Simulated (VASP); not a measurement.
# CaZn5 (P6/mmm) in VASP: a series of runs

CaZn5 is run at these levels: PBEsol; tasks: single point.

Program: VASP 6.6.1. These are calculated values, not measurements. Logs are shortened: lines on timing, memory, paths and dates and some standing lists are left out, and cuts for length are marked.

## 1. The cell of the first run

Symmetry: P6/mmm, No. 191, hexagonal system. The conventional cell has a = 5.210 Å, b = 5.210 Å, c = 4.244 Å, α = 90.00°, β = 90.00°, γ = 120.00°. Ca (site symmetry 6/mmm) has 18 Zn at 3.01 to 3.36 Å within 4.0 Å. Zn (site symmetry mmm) has 8 Zn at 2.60 to 2.61 Å and 4 Ca at 3.36 Å within 3.4 Å. Within 3.4 Å of Zn (site symmetry -6m2) lie 9 Zn at 2.60 to 3.01 Å and 3 Ca at 3.01 Å.

## 2. Single point, PBEsol (strained)

Contents of INCAR:

```
ALGO = Fast ; EDIFF = 1E-6
ENCUT = 520 ; GGA = PS
ISIF = 2 ; ISMEAR = 0
LASPH = T ; LCHARG = T
LELF = T ; LREAL = F
LVHAR = T ; LWAVE = F
NBANDS = 44 ; NELM = 100
PREC = Accurate ; SIGMA = 0.1
```

Contents of KPOINTS:

```
k-points
0
Gamma
  9 9 8
```

Contents of POSCAR:

```
CaZn5
1.0
    5.2104288971      0.0000000000      0.0000000000
   -2.6052144485      4.5123637895      0.0000000000
    0.0000000000      0.0000000000      4.2439476769
Ca Zn
1 5
Direct
    0.0000000000      0.0000000000      0.0000000000
    0.5000000000      0.0000000000      0.5000000000
    0.5000000000      0.5000000000      0.5000000000
    0.0000000000      0.5000000000      0.5000000000
    0.3333333333      0.6666666667      0.0000000000
    0.6666666667      0.3333333333      0.0000000000
```

Potentials or basis: VASP PAW PBE potentials, release 64 (Ca_sv, Zn).

Launch:

```
cat potpaw_PBE.64/Ca_sv/POTCAR potpaw_PBE.64/Zn/POTCAR > POTCAR
mpirun -np 1 vasp_std > vasp.out
```

OUTCAR:

```text
EDIFF = 1E-6
   ENCUT = 520
   GGA = PS
   ISIF = 2
   ISMEAR = 0
   LASPH = T
   LREAL = F
   NELM = 100
   PREC = Accurate

 ion  position               nearest neighbor table
   1  0.000  0.000  0.000-   5 3.01   6 3.01   5 3.01   6 3.01   6 3.01   5 3.01
   2  0.500  0.000  0.500-   5 2.60   6 2.60   5 2.60   6 2.60   3 2.61   3 2.61   4 2.61   4 2.61

   3  0.500  0.500  0.500-   5 2.60   6 2.60   5 2.60   6 2.60   2 2.61   2 2.61   4 2.61   4 2.61

   4  0.000  0.500  0.500-   5 2.60   6 2.60   5 2.60   6 2.60   3 2.61   3 2.61   2 2.61   2 2.61

   5  0.333  0.667  0.000-   2 2.60   2 2.60   4 2.60   4 2.60   3 2.60   3 2.60   1 3.01   6 3.01
                             6 3.01   1 3.01   1 3.01   6 3.01
   6  0.667  0.333  0.000-   2 2.60   2 2.60   4 2.60   4 2.60   3 2.60   3 2.60   1 3.01   5 3.01
                             5 3.01   1 3.01   1 3.01   5 3.01

  LATTYP: Found a hexagonal cell.
 ALAT       =     5.2104288971
 C/A-ratio  =     0.8145102372

  Lattice vectors:

 A1 = (   5.2104288971,   0.0000000000,   0.0000000000)
 A2 = (  -2.6052144485,   4.5123637895,   0.0000000000)
 A3 = (   0.0000000000,   0.0000000000,   4.2439476769)

Analysis of symmetry for initial positions (statically):
=====================================================================
 Subroutine PRICEL returns:
 Original cell was already a primitive cell.

 Routine SETGRP: Setting up the symmetry group for a
 hexagonal supercell.

 Subroutine GETGRP returns: Found 24 space group operations
 (whereof 24 operations were pure point group operations)
 out of a pool of 24 trial point group operations.

The static configuration has the point symmetry D_6h.

Analysis of symmetry for dynamics (positions and initial velocities):
=====================================================================
 Subroutine PRICEL returns:
 Original cell was already a primitive cell.

 Routine SETGRP: Setting up the symmetry group for a
 hexagonal supercell.

 Subroutine GETGRP returns: Found 24 space group operations
 (whereof 24 operations were pure point group operations)
 out of a pool of 24 trial point group operations.

The dynamic configuration has the point symmetry D_6h.

 Subroutine INISYM returns: Found 24 space group operations
 (whereof 24 operations are pure point group operations),
 and found     1 'primitive' translations

----------------------------------------------------------------------------------------

                                     Primitive cell

  volume of cell :      99.7809

  direct lattice vectors                    reciprocal lattice vectors
     5.210428897  0.000000000  0.000000000     0.191922780  0.110806669  0.000000000
    -2.605214448  4.512363790  0.000000000     0.000000000  0.221613338  0.000000000
     0.000000000  0.000000000  4.243947677     0.000000000  0.000000000  0.235629672

  length of vectors
     5.210428897  5.210428897  4.243947677     0.221613338  0.221613338  0.235629672

  position of ions in fractional coordinates (direct lattice)
     0.000000000  0.000000000  0.000000000
     0.500000000  0.000000000  0.500000000
     0.500000000  0.500000000  0.500000000
     0.000000000  0.500000000  0.500000000
     0.333333333  0.666666667  0.000000000
     0.666666667  0.333333333  0.000000000

  ion indices of the primitive-cell ions
   primitive index   ion index
                 1           1
                 2           2
                 3           3
                 4           4
                 5           5
                 6           6

----------------------------------------------------------------------------------------

 KPOINTS: k-points

Automatic generation of k-mesh.
 Grid dimensions read from file:
 generate k-points for:    9    9    8

 Generating k-lattice:

  Cartesian coordinates                     Fractional coordinates (reciprocal lattice)
     0.021324753  0.012311852  0.000000000     0.111111111  0.000000000  0.000000000
     0.000000000  0.024623704  0.000000000     0.000000000  0.111111111  0.000000000
     0.000000000  0.000000000  0.029453709     0.000000000  0.000000000  0.125000000

  Length of vectors
     0.024623704  0.024623704  0.029453709

  Shift w.r.t. Gamma in fractional coordinates (k-lattice)
     0.000000000  0.000000000  0.000000000

 Subroutine IBZKPT returns following result:
 ===========================================

 Found     60 irreducible k-points:

 Following reciprocal coordinates:
            Coordinates               Weight
  0.000000  0.000000  0.000000      1.000000
  0.111111 -0.000000  0.000000      6.000000
  0.222222 -0.000000  0.000000      6.000000
  0.333333 -0.000000  0.000000      6.000000
  0.444444 -0.000000  0.000000      6.000000
  0.111111  0.111111  0.000000      6.000000
[... 16 lines left out ...]
  0.333333  0.222222  0.125000     24.000000
  0.333333  0.333333  0.125000      4.000000
 [... further k-points ...]
   k-points           NKPTS =     60   k-points in BZ     NKDIM =     60   number of bands    NBANDS=     44
   number of dos      NEDOS =    301   number of ions     NIONS =      6
   total plane-waves  NPLWV =  51200
   dimension x,y,z NGX =    40 NGY =   40 NGZ =   32
   dimension x,y,z NGXF=    80 NGYF=   80 NGZF=   64
   ions per type =               1   5
   NGX,Y,Z   is equivalent  to a cutoff of  12.76, 12.76, 12.54 a.u.
   NGXF,Y,Z  is equivalent  to a cutoff of  25.53, 25.53, 25.07 a.u.
 SYSTEM =  unknown system
   PREC   = accura    normal or accurate (medium, high low for compatibility)
   ISTART =      0    job   : 0-new  1-cont  2-samecut
   ICHARG =      2    charge: 1-file 2-atom 10-const
   ISPIN  =      1    spin polarized calculation?
   LNONCOLLINEAR =      F non collinear calculations
   LSORBIT =      F    spin-orbit coupling
   LASPH  =      T    aspherical Exc in radial PAW
   ENCUT  =  520.0 eV  38.22 Ry    6.18 a.u.   9.69  9.69  7.89*2*pi/ulx,y,z
   NELM   =    100;   NELMIN=  2; NELMDL= -5     # of ELM steps
   EDIFF  = 0.1E-05   stopping-criterion for ELM
   LREAL  =      F    real-space projection
   EDIFFG = 0.1E-04   stopping-criterion for IOM
   NSW    =      0    number of steps for IOM
   IBRION =     -1    ionic relax: 0-MD 1-quasi-New 2-CG
   NFREE  =      0    steps in history (QN), initial steepest desc. (CG)
   ISIF   =      2    stress and relaxation
   ISYM   =      2    0-nonsym 1-usesym 2-fastsym
   POTIM  = 0.5000    time-step for ionic-motion
   TEBEG  =    0.0;   TEEND  =   0.0 temperature during run
   PSTRESS=    0.0 pullay stress
   NELECT =      70.0000    total number of electrons
   NUPDOWN=      -1.0000    fix difference up-down
   EMIN   =  10.00;   EMAX   =-10.00  energy-range for DOS
   EFERMI =   0.00;   METHOD = LEGACY
   ISMEAR =     0;   SIGMA  =   0.10  broadening in eV -4-tet -1-fermi 0-gaus
   EFERMI_NEDOS =   21; number of points for ismear=-14 and -15
   IALGO  =     68    algorithm
   IMIX   =      4    mixing-type and parameters
     AMIX     =   0.40;   BMIX     =  1.00
     AMIX_MAG =   1.60;   BMIX_MAG =  1.00
  volume/ion in A,a.u.               =      16.63       112.23
  Fermi-wavevector in a.u.,A,eV,Ry     =   1.454649  2.748889 28.789991  2.116005
  Thomas-Fermi vector in A             =   2.571775
   LORBIT       =      0    0 simple, 1 ext, 2 COOP (PROOUT), +10 PAW based schemes
   GGA     = PS    functional components
   LHFCALC =     F    Hartree Fock is set to
   AEXX    =    0.0000 exact exchange contribution
   IVDW    =     0    specifies the selected vdW correction
   LEPSILON=     F    determine dielectric tensor
   LRPA    =     F    only Hartree local field effects (RPA)
 non-spin polarized calculation
 RMM-DIIS sequential band-by-band and
 Gauss-broadening in eV      SIGMA  =   0.10
  energy-cutoff  :      520.00
  volume of cell :       99.78
 maximum number of plane-waves:      2710
 NGX is ok and might be reduce to    40
   NGX = 19   NGY = 19   NGZ = 15

 number of electron      70.0000032 magnetization

 Free energy of the ion-electron system (eV)
  ---------------------------------------------------
  ext. energy  EPLUGINS =         0.00000000
  ---------------------------------------------------
  free energy    TOTEN  =       -11.42796839 eV

  energy without entropy =      -11.41191277  energy(sigma->0) =      -11.41994058

 E-fermi :   3.0861     XC(G=0): -11.2104

 val. band max:        3.0847196605   @ k =   0.1111  -0.0000   0.2500
 cond. band min:       3.1100298895   @ k =   0.3333   0.2222   0.2500
 fundamental gap:      0.0253102290
 Fermi energy:         3.0861223386

 k-point     1 :       0.0000    0.0000    0.0000
  band No.  band energies     occupation
      1     -37.4302      2.00000
      2     -18.5987      2.00000
      3     -18.5987      2.00000
      4     -18.5187      2.00000
      5      -6.8323      2.00000
      6      -5.2452      2.00000
[... 36 lines left out ...]
     43       8.8994      0.00000
     44       9.4199      0.00000

 k-point     2 :       0.1111   -0.0000    0.0000
  band No.  band energies     occupation
      1     -37.4302      2.00000
      2     -18.6002      2.00000
      3     -18.5989      2.00000
      4     -18.5186      2.00000
      5      -6.7544      2.00000
      6      -5.2140      2.00000
[... 36 lines left out ...]
     43       7.9977      0.00000
     44       9.3111      0.00000

 k-point     3 :       0.2222   -0.0000    0.0000
  band No.  band energies     occupation
      1     -37.4301      2.00000
      2     -18.6039      2.00000
      3     -18.5995      2.00000
      4     -18.5186      2.00000
      5      -6.5338      2.00000
      6      -5.1294      2.00000
[... 36 lines left out ...]
     43       8.2143      0.00000
     44       9.3728      0.00000

 k-point     4 :       0.3333   -0.0000    0.0000
  band No.  band energies     occupation
      1     -37.4300      2.00000
      2     -18.6081      2.00000
      3     -18.6002      2.00000
      4     -18.5185      2.00000
      5      -6.2181      2.00000
      6      -5.0262      2.00000
[... 882 lines left out ...]
     43       8.3610      0.00000
     44       9.0581      0.00000

 k-point    23 :       0.3333    0.2222    0.1250
  band No.  band energies     occupation
      1     -37.4296      2.00000
      2     -18.6081      2.00000
      3     -18.6031      2.00000
      4     -18.5240      2.00000
      5      -5.6843      2.00000
      6      -5.2688      2.00000
[... 36 lines left out ...]
     43       8.0668      0.00000
     44       8.4441      0.00000

 k-point    24 :       0.3333    0.3333    0.1250
  band No.  band energies     occupation
      1     -37.4296      2.00000
      2     -18.6060      2.00000
      3     -18.6060      2.00000
      4     -18.5240      2.00000
      5      -5.4505      2.00000
      6      -5.4505      2.00000
[... 36 lines left out ...]
     43       7.9341      0.00000
     44       8.4269      0.00000

 [... further k-points ...]
[... 5 lines left out ...]
  --------------------------------------------------------------------------------------
  -------------------------------------------------------------------------------------
  Total        1.1924979      1.1924979     -1.2830058      0.0000000      0.0000000     -0.0000000
  in kB       19.1478762     19.1478762    -20.6011567      0.0000000      0.0000000     -0.0000000
  external PRESSURE =       5.8981986 kB  Pullay stress =       0.0000000 kB

 VOLUME and BASIS-vectors are now :
 -----------------------------------------------------------------------------
  energy-cutoff  :      520.00
  volume of cell :       99.78
      direct lattice vectors                 reciprocal lattice vectors
     5.210428897  0.000000000  0.000000000     0.191922780  0.110806669  0.000000000
    -2.605214448  4.512363790  0.000000000     0.000000000  0.221613338  0.000000000
     0.000000000  0.000000000  4.243947677     0.000000000  0.000000000  0.235629672

 POSITION                                       TOTAL-FORCE (eV/Angst)
 -----------------------------------------------------------------------------------
      0.00000      0.00000      0.00000        -0.000000      0.000000      0.000000
      2.60521      0.00000      2.12197        -0.000000      0.000000      0.000000
      1.30261      2.25618      2.12197         0.000000      0.000000      0.000000
     -1.30261      2.25618      2.12197        -0.000000      0.000000      0.000000
     -0.00000      3.00824      0.00000        -0.000000      0.000000      0.000000
      2.60521      1.50412      0.00000         0.000000     -0.000000      0.000000
 -----------------------------------------------------------------------------------
    total drift:                               -0.000000     -0.000000     -0.000000

  FREE ENERGIE OF THE ION-ELECTRON SYSTEM (eV)
  ---------------------------------------------------
  free  energy   TOTEN  =       -11.4279683884 eV

  energy  without entropy=      -11.4119127726  energy(sigma->0) =      -11.41994058
```

It took 2.8 min on 1 thread of Intel Xeon 6975P-C (Granite Rapids), shared host; peak memory 0.36 GiB.

What came out:

| Item | Value |
| --- | --- |
| Free energy | -11.4280 eV |
| Pressure | 0.6 GPa |
| Band gap on the k mesh | zero (bands 35 and 36 overlap by 2.02 eV) |

Stress tensor (GPa, compression positive):
```
 1.91  0.00  0.00
 0.00  1.91  0.00
 0.00  0.00 -2.06
```

Caveat: the cell differs from its parent crystal (strained); the PAW data sets were made with another functional, which shifts forces and pressure a little.

## 3. Single point, PBEsol (strained)

Contents of INCAR:

```
PREC = Accurate
ENCUT = 520
EDIFF = 1E-7
ISMEAR = 0
SIGMA = 0.1
LREAL = False
LASPH = True
NELM = 100
ALGO = Fast
ISIF = 2
LWAVE = False
LCHARG = False
GGA = PS
NBANDS = 44
```

Contents of KPOINTS:

```
regular mesh
0
Gamma
  9 9 8
```

POSCAR: that of step 2 with these lines changed.

```diff
@@ -2,5 +2,5 @@
 1.0
-    5.2104288971      0.0000000000      0.0000000000
-   -2.6052144485      4.5123637895      0.0000000000
-    0.0000000000      0.0000000000      4.2439476769
+    5.4298740335      0.0000000000      0.0000000000
+   -2.7149370167      4.7024088523      0.0000000000
+    0.0000000000      0.0000000000      3.9140539383
 Ca Zn
```

Potentials or basis: VASP PAW PBE potentials, release 64 (Ca_sv, Zn).

Launch:

```
cat potpaw_PBE.64/Ca_sv/POTCAR potpaw_PBE.64/Zn/POTCAR > POTCAR
mpirun -np 1 vasp_std > vasp.out
```

It took 3.5 min on 1 thread of Intel Xeon 6975P-C (Granite Rapids), shared host; peak memory 0.35 GiB.

The run converged. Its results:

```
Free energy            : -11.3339 eV
Pressure               : 2.1 GPa
Band gap on the k mesh : zero (bands 35 and 36 overlap by 2.03 eV)
```

Stress tensor (GPa, compression positive):
```
-0.40  0.00  0.00
 0.00 -0.40  0.00
 0.00  0.00  7.11
```

Levels at points of the mesh, in eV from the Fermi level:
```tsv
k point	band 33	band 34	band 35	band 36	band 37	band 38
(0.00, 0.00, 0.00)	-2.64	-0.73	-0.73	-0.43	0.71	3.58
(0.00, 0.00, 0.50)	-1.28	-1.28	-0.22	-0.22	0.30	0.74
```

Caveat: the cell differs from its parent crystal (strained); the PAW data sets were made with another functional, which shifts forces and pressure a little.
